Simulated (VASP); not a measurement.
# CoGe (P2_13) in VASP: notebook

CoGe is run at these levels: BLYP+D3(BJ), LDA; tasks: single point.

All numbers are computed with VASP 6.6.1; they aren't measurements. Logs are shortened: lines on timing, memory, paths and dates and some standing lists are left out, and cuts for length are marked.

## (1) The cell of the first run

The structure is cubic, space group P2_13 (No. 198). Conventional cell: a = 4.602 Å, b = 4.602 Å, c = 4.602 Å, α = 90.00°, β = 90.00°, γ = 90.00°. Co (site symmetry 3) has 7 Ge at 2.36 to 2.60 Å and 6 Co at 2.82 Å within 3.1 Å. Ge (site symmetry 3) has 7 Co at 2.36 to 2.60 Å and 6 Ge at 2.86 Å within 3.1 Å.

## (2) Single point, BLYP+D3(BJ), collinear spin, ferromagnetic start

Input file INCAR:

```
PREC = Accurate
ENCUT = 520
EDIFF = 1E-7
ISMEAR = -1
SIGMA = 0.1
LREAL = F
LASPH = T
NELM = 150
ALGO = Normal
ISIF = 2
LWAVE = F
LCHARG = F
ISPIN = 2
MAGMOM = 3.2 3.2 3.2 3.2 0 0 0 0
LORBIT = 11
LMAXMIX = 4
GGA = B5
ALDAX = 1.0
AGGAX = 1.0
AGGAC = 1.0
ALDAC = 0.0
IVDW = 12
VDW_S6 = 1.0
VDW_S8 = 2.6996
VDW_A1 = 0.4298
VDW_A2 = 4.2359
NBANDS = 60
```

Input file KPOINTS:

```
Automatic mesh
0
Gamma
  7 7 7
```

Input file POSCAR:

```
CoGe
1.0
    4.6015703207      0.0000000000      0.0000000000
    0.0000000000      4.6015703207      0.0000000000
    0.0000000000      0.0000000000      4.6015703207
Co Ge
4 4
Direct
    0.1352309208      0.1352309208      0.1352309208
    0.3647690792      0.8647690792      0.6352309208
    0.6352309208      0.3647690792      0.8647690792
    0.8647690792      0.6352309208      0.3647690792
    0.8388366156      0.8388366156      0.8388366156
    0.6611633844      0.1611633844      0.3388366156
    0.3388366156      0.6611633844      0.1611633844
    0.1611633844      0.3388366156      0.6611633844
```

Potentials or basis: VASP PAW PBE potentials, release 64 (Co, Ge_d).

Command:

```sh
$ cat potpaw_PBE.64/Co/POTCAR potpaw_PBE.64/Ge_d/POTCAR > POTCAR
$ mpirun -np 1 vasp_std > vasp.out
```

OUTCAR:

```text
PREC = Accurate
   ENCUT = 520
   EDIFF = 1E-7
   ISMEAR = -1
   LREAL = F
   LASPH = T
   NELM = 150
   ISIF = 2
   ISPIN = 2
   LORBIT = 11
   GGA = B5
   IVDW = 12
 IVDW          = 12

 ion  position               nearest neighbor table
   1  0.135  0.135  0.135-   5 2.36   6 2.38   8 2.38   7 2.38   7 2.60   8 2.60   6 2.60   3 2.82
                             4 2.82   2 2.82   2 2.82   4 2.82   3 2.82
   2  0.365  0.865  0.635-   6 2.36   5 2.38   7 2.38   8 2.38   7 2.60   8 2.60   5 2.60   1 2.82
                             1 2.82   3 2.82   3 2.82   4 2.82   4 2.82
   3  0.635  0.365  0.865-   7 2.36   6 2.38   8 2.38   5 2.38   8 2.60   6 2.60   5 2.60   1 2.82
                             4 2.82   2 2.82   2 2.82   4 2.82   1 2.82
   4  0.865  0.635  0.365-   8 2.36   7 2.38   5 2.38   6 2.38   6 2.60   5 2.60   7 2.60   1 2.82
                             3 2.82   2 2.82   1 2.82   2 2.82   3 2.82
   5  0.839  0.839  0.839-   1 2.36   2 2.38   4 2.38   3 2.38   3 2.60   4 2.60   2 2.60   6 2.86
                             7 2.86   8 2.86   6 2.86   8 2.86   7 2.86
   6  0.661  0.161  0.339-   2 2.36   1 2.38   3 2.38   4 2.38   3 2.60   4 2.60   1 2.60   8 2.86
                             5 2.86   5 2.86   7 2.86   7 2.86   8 2.86
   7  0.339  0.661  0.161-   3 2.36   2 2.38   4 2.38   1 2.38   4 2.60   2 2.60   1 2.60   8 2.86
                             5 2.86   8 2.86   6 2.86   6 2.86   5 2.86
   8  0.161  0.339  0.661-   4 2.36   3 2.38   1 2.38   2 2.38   2 2.60   1 2.60   3 2.60   7 2.86
                             5 2.86   7 2.86   5 2.86   6 2.86   6 2.86

  LATTYP: Found a simple cubic cell.
 ALAT       =     4.6015703207

  Lattice vectors:

 A1 = (   4.6015703207,   0.0000000000,   0.0000000000)
 A2 = (   0.0000000000,   4.6015703207,   0.0000000000)
 A3 = (   0.0000000000,   0.0000000000,   4.6015703207)

Analysis of symmetry for initial positions (statically):
=====================================================================
 Subroutine PRICEL returns:
 Original cell was already a primitive cell.

 Routine SETGRP: Setting up the symmetry group for a
 simple cubic supercell.

 Subroutine GETGRP returns: Found 12 space group operations
 (whereof  3 operations were pure point group operations)
 out of a pool of 48 trial point group operations.

The static configuration has the point symmetry C_3 .
 The point group associated with its full space group is T   .

Analysis of symmetry for dynamics (positions and initial velocities):
=====================================================================
 Subroutine PRICEL returns:
 Original cell was already a primitive cell.

 Routine SETGRP: Setting up the symmetry group for a
 simple cubic supercell.

 Subroutine GETGRP returns: Found 12 space group operations
[... 178 lines left out ...]
  energy without entropy =      -38.96967842  energy(sigma->0) =      -39.02777568

 E-fermi :  11.0051     XC(G=0): -12.5993

 val. band max:       10.9261161262   @ k =   0.4286   0.4286   0.4286
 cond. band min:      11.0657939216   @ k =   0.4286   0.4286   0.2857
 fundamental gap:      0.1396777954
 Fermi energy:        11.0050672356

 spin component 1

 k-point     1 :       0.0000    0.0000    0.0000
  band No.  band energies     occupation
      1     -13.9672      1.00000
      2     -13.9672      1.00000
      3     -13.9672      1.00000
      4     -13.9259      1.00000
      5     -13.9259      1.00000
      6     -13.9259      1.00000
[... 1453 lines left out ...]
     57      18.3242      0.00000
     58      18.8305      0.00000
 Fermi energy:        11.0050672356

 spin component 2

 k-point     1 :       0.0000    0.0000    0.0000
  band No.  band energies     occupation
      1     -13.9672      1.00000
      2     -13.9672      1.00000
      3     -13.9672      1.00000
      4     -13.9259      1.00000
      5     -13.9259      1.00000
      6     -13.9259      1.00000
[... 1453 lines left out ...]
     57      18.3242      0.00000
     58      18.8305      0.00000
 [bands above 58 left out]

------------------------ aborting loop because EDIFF is reached ----------------------------------------

 Edisp (eV)   -8.36103

 E8    (eV) :    -6.1813

  FORCE on cell =-STRESS in cart. coord.  units (eV):
  Direction    XX          YY          ZZ          XY          YZ          ZX
  --------------------------------------------------------------------------------------
  -------------------------------------------------------------------------------------
  Total       0.31815     0.31815     0.31815     0.00000     0.00000     0.00000
  in kB       5.23153     5.23153     5.23153     0.00000     0.00000     0.00000
  external pressure =        5.23 kB  Pullay stress =        0.00 kB

 VOLUME and BASIS-vectors are now :
 -----------------------------------------------------------------------------
  energy-cutoff  :      520.00
  volume of cell :       97.44
      direct lattice vectors                 reciprocal lattice vectors
     4.601570321  0.000000000  0.000000000     0.217317118  0.000000000  0.000000000
     0.000000000  4.601570321  0.000000000     0.000000000  0.217317118  0.000000000
     0.000000000  0.000000000  4.601570321     0.000000000  0.000000000  0.217317118

 POSITION                                       TOTAL-FORCE (eV/Angst)
 -----------------------------------------------------------------------------------
      0.62227      0.62227      0.62227         0.019974      0.019974      0.019974
      1.67851      3.97930      2.92306        -0.019974     -0.019974      0.019974
      2.92306      1.67851      3.97930         0.019974     -0.019974     -0.019974
      3.97930      2.92306      1.67851        -0.019974      0.019974     -0.019974
      3.85997      3.85997      3.85997         0.006208      0.006208      0.006208
      3.04239      0.74160      1.55918        -0.006208     -0.006208      0.006208
      1.55918      3.04239      0.74160         0.006208     -0.006208     -0.006208
      0.74160      1.55918      3.04239        -0.006208      0.006208     -0.006208
 -----------------------------------------------------------------------------------
    total drift:                               -0.000000     -0.000000     -0.000000

  FREE ENERGIE OF THE ION-ELECTRON SYSTEM (eV)
  ---------------------------------------------------
  free  energy   TOTEN  =       -47.4468989703 eV

  energy  without entropy=      -47.3307044532  energy(sigma->0) =      -47.38880171

 total charge

# of ion       s       p       d       tot
------------------------------------------
    1        0.385   0.495   7.582   8.462
    2        0.385   0.495   7.582   8.462
    3        0.385   0.495   7.582   8.462
    4        0.385   0.495   7.582   8.462
    5        1.129   1.255  10.130  12.514
    6        1.129   1.255  10.130  12.514
    7        1.129   1.255  10.130  12.514
    8        1.129   1.255  10.130  12.514
--------------------------------------------------
tot          6.057   7.003  70.846  83.906

 magnetization (x)

# of ion       s       p       d       tot
------------------------------------------
    1        0.000  -0.000   0.000   0.000
    2        0.000  -0.000   0.000   0.000
    3        0.000  -0.000   0.000   0.000
    4        0.000  -0.000   0.000   0.000
    5       -0.000  -0.000  -0.000  -0.000
    6       -0.000  -0.000  -0.000  -0.000
    7       -0.000  -0.000  -0.000  -0.000
    8       -0.000  -0.000  -0.000  -0.000
--------------------------------------------------
tot          0.000  -0.000   0.000   0.000
```

OSZICAR:

```text
N       E                     dE             d eps       ncg     rms          rms(c)
DAV:   1     0.100543318955E+04    0.10054E+04   -0.36930E+04  6852   0.414E+03
DAV:   2     0.175128631779E+03   -0.83030E+03   -0.78263E+03  5760   0.935E+02
DAV:   3    -0.228217569881E+02   -0.19795E+03   -0.18793E+03  5768   0.264E+02
DAV:   4    -0.391342210344E+02   -0.16312E+02   -0.15972E+02  6488   0.862E+01
DAV:   5    -0.395625072796E+02   -0.42829E+00   -0.42707E+00  6452   0.158E+01    0.260E+01
DAV:   6    -0.474208574754E+02   -0.78584E+01   -0.46119E+01  7084   0.677E+01    0.271E+01
DAV:   7    -0.387641444557E+02    0.86567E+01   -0.27230E+01  6444   0.543E+01    0.561E+00
DAV:   8    -0.390783805806E+02   -0.31424E+00   -0.21495E+00  6512   0.756E+00    0.331E+00
DAV:   9    -0.390866572352E+02   -0.82767E-02   -0.23073E-01  6948   0.396E+00    0.127E+00
DAV:  10    -0.390856441443E+02    0.10131E-02   -0.37593E-02  6988   0.140E+00    0.377E-01
DAV:  11    -0.390857240515E+02   -0.79907E-04   -0.49977E-03  6308   0.657E-01    0.165E-01
DAV:  12    -0.390858287784E+02   -0.10473E-03   -0.64264E-04  7164   0.158E-01    0.830E-02
DAV:  13    -0.390858678487E+02   -0.39070E-04   -0.76296E-05  7272   0.676E-02    0.304E-02
DAV:  14    -0.390858725820E+02   -0.47333E-05   -0.16593E-05  7428   0.377E-02    0.840E-03
DAV:  15    -0.390858732486E+02   -0.66655E-06   -0.38754E-06  6244   0.156E-02    0.460E-03
DAV:  16    -0.390858731235E+02    0.12506E-06   -0.53315E-07  5316   0.597E-03    0.201E-03
DAV:  17    -0.390858730171E+02    0.10646E-06   -0.75546E-08  3216   0.244E-03    0.639E-04
DAV:  18    -0.390858729356E+02    0.81507E-07   -0.31836E-08  3176   0.127E-03
   1 F= -.47446899E+02 E0= -.47388802E+02  d E =-.116195E+00  mag=     0.0000
```

stdout:

```text
POSCAR found type information on POSCAR CoGe
 POSCAR found :  2 types and       8 ions
 scaLAPACK will be used
 -----------------------------------------------------------------------------
|                                                                             |
|                                                                             |
|     You enforced a specific xc type in the INCAR file but a different       |
|     I HOPE YOU KNOW WHAT YOU ARE DOING!                                     |
|                                                                             |
 -----------------------------------------------------------------------------

 LDA part: xc-table for (Slater(with rela. corr.)+VWN5), standard interpolation
 POSCAR, INCAR and KPOINTS ok, starting setup
 FFT: planning ... GRIDC
 FFT: planning ... GRID_SOFT
 FFT: planning ... GRID
 WAVECAR not read
 entering main loop
```

It took 11 min on 1 thread of Intel Xeon 8259CL, shared host; peak memory 0.37 GiB.

Results:

- Free energy: -47.4469 eV
- Pressure: 0.5 GPa
- Largest force: 0.035 eV/Å
- Band gap on the k mesh: zero (filled and empty bands overlap)
- Net moment: 0.00 μB per cell
- Valence electrons inside the program's atomic spheres: Co 8.46; Ge 12.51
- Dispersion energy per atom: -1.045 eV

Forces on the atoms (eV/Å):
```
Co   0.020  0.020  0.020
Co  -0.020 -0.020  0.020
Co   0.020 -0.020 -0.020
Co  -0.020  0.020 -0.020
Ge   0.006  0.006  0.006
Ge  -0.006 -0.006  0.006
Ge   0.006 -0.006 -0.006
Ge  -0.006  0.006 -0.006
```

Levels at points of the mesh, in eV from the Fermi level:
Spin up:
| k point | band 43 | band 44 | band 45 | band 46 | band 47 | band 48 | band 49 | band 50 |
| --- | --- | --- | --- | --- | --- | --- | --- | --- |
| (0.00, 0.00, 0.00) | -0.76 | -0.76 | -0.16 | -0.16 | -0.16 | 1.75 | 1.75 | 1.75 |
Spin down:
```tsv
k point	band 44	band 45	band 46	band 47	band 48	band 49
(0.00, 0.00, 0.00)	-0.76	-0.16	-0.16	-0.16	1.75	1.75
```

Caveat: the dispersion term is far too large for a dense solid, which distorts pressure and volume; the moments typed at the start vanished in this run; the PAW data sets were made with another functional, which shifts forces and pressure a little.

## (3) Single point, LDA, collinear spin, ferromagnetic start

This run uses another cell than the first one, of 11.60 Å³/atom.

Input file INCAR:

```
PREC = Accurate ; ENCUT = 520
EDIFF = 1E-7 ; ISMEAR = -1
SIGMA = 0.1 ; LREAL = False
LASPH = True ; NELM = 150
ALGO = Normal ; ISIF = 2
LWAVE = False ; LCHARG = False
ISPIN = 2 ; MAGMOM = 3.2 3.2 3.2 3.2 0 0 0 0
LORBIT = 11 ; LMAXMIX = 4
GGA = CA ; NBANDS = 60
```

Input file KPOINTS:

```
regular mesh
0
Gamma
  7 7 7
```

Input file POSCAR:

```
CoGe
1.0
    4.5268618972      0.0000000000      0.0000000000
    0.0000000000      4.5268618972      0.0000000000
    0.0000000000      0.0000000000      4.5268618972
Co Ge
4 4
Direct
    0.1382328152      0.1382328152      0.1382328152
    0.3617671848      0.8617671848      0.6382328152
    0.6382328152      0.3617671848      0.8617671848
    0.8617671848      0.6382328152      0.3617671848
    0.8398248893      0.8398248893      0.8398248893
    0.6601751107      0.1601751107      0.3398248893
    0.3398248893      0.6601751107      0.1601751107
    0.1601751107      0.3398248893      0.6601751107
```

Potentials or basis: VASP PAW LDA potentials, release 64 (Co, Ge_d).

Command:

```sh
$ cat potpaw_LDA.64/Co/POTCAR potpaw_LDA.64/Ge_d/POTCAR > POTCAR
$ mpirun -np 1 vasp_std > vasp.out
```

Run time: 4.8 min. Hardware: 1 thread of Intel Xeon 8481C, shared host; peak memory 0.3 GiB.

The run converged. Its results:

```yaml
Free_energy: -56.1313 eV
Pressure: 0.5 GPa
Largest_force: 0.022 eV/Å
Band_gap_on_the_k_mesh: zero (filled and empty bands overlap)
Net_moment: 0.00 μB per cell
Valence_electrons_inside_the_program's_atomic_spheres: Co 8.54; Ge 12.57
```

Forces in eV/Å, atoms in the order of the input:
```
Co   0.013  0.013  0.013
Co  -0.013 -0.013  0.013
Co   0.013 -0.013 -0.013
Co  -0.013  0.013 -0.013
Ge  -0.001 -0.001 -0.001
Ge   0.001  0.001 -0.001
Ge  -0.001  0.001  0.001
Ge   0.001 -0.001  0.001
```

Levels at points of the mesh, in eV from the Fermi level:
Spin up:
```
           k point  band 43  band 44  band 45  band 46  band 47  band 48  band 49  band 50
(0.00, 0.00, 0.00)    -0.79    -0.79    -0.13    -0.13    -0.13     1.91     1.91     1.91
```
Spin down:
| k point | band 43 | band 44 | band 45 | band 46 | band 47 | band 48 | band 49 | band 50 |
| --- | --- | --- | --- | --- | --- | --- | --- | --- |
| (0.00, 0.00, 0.00) | -0.79 | -0.79 | -0.13 | -0.13 | -0.13 | 1.91 | 1.91 | 1.91 |

Caveat: the moments typed at the start vanished in this run.

The gap in the log of VASP goes by the Fermi energy; the results here count the filled bands.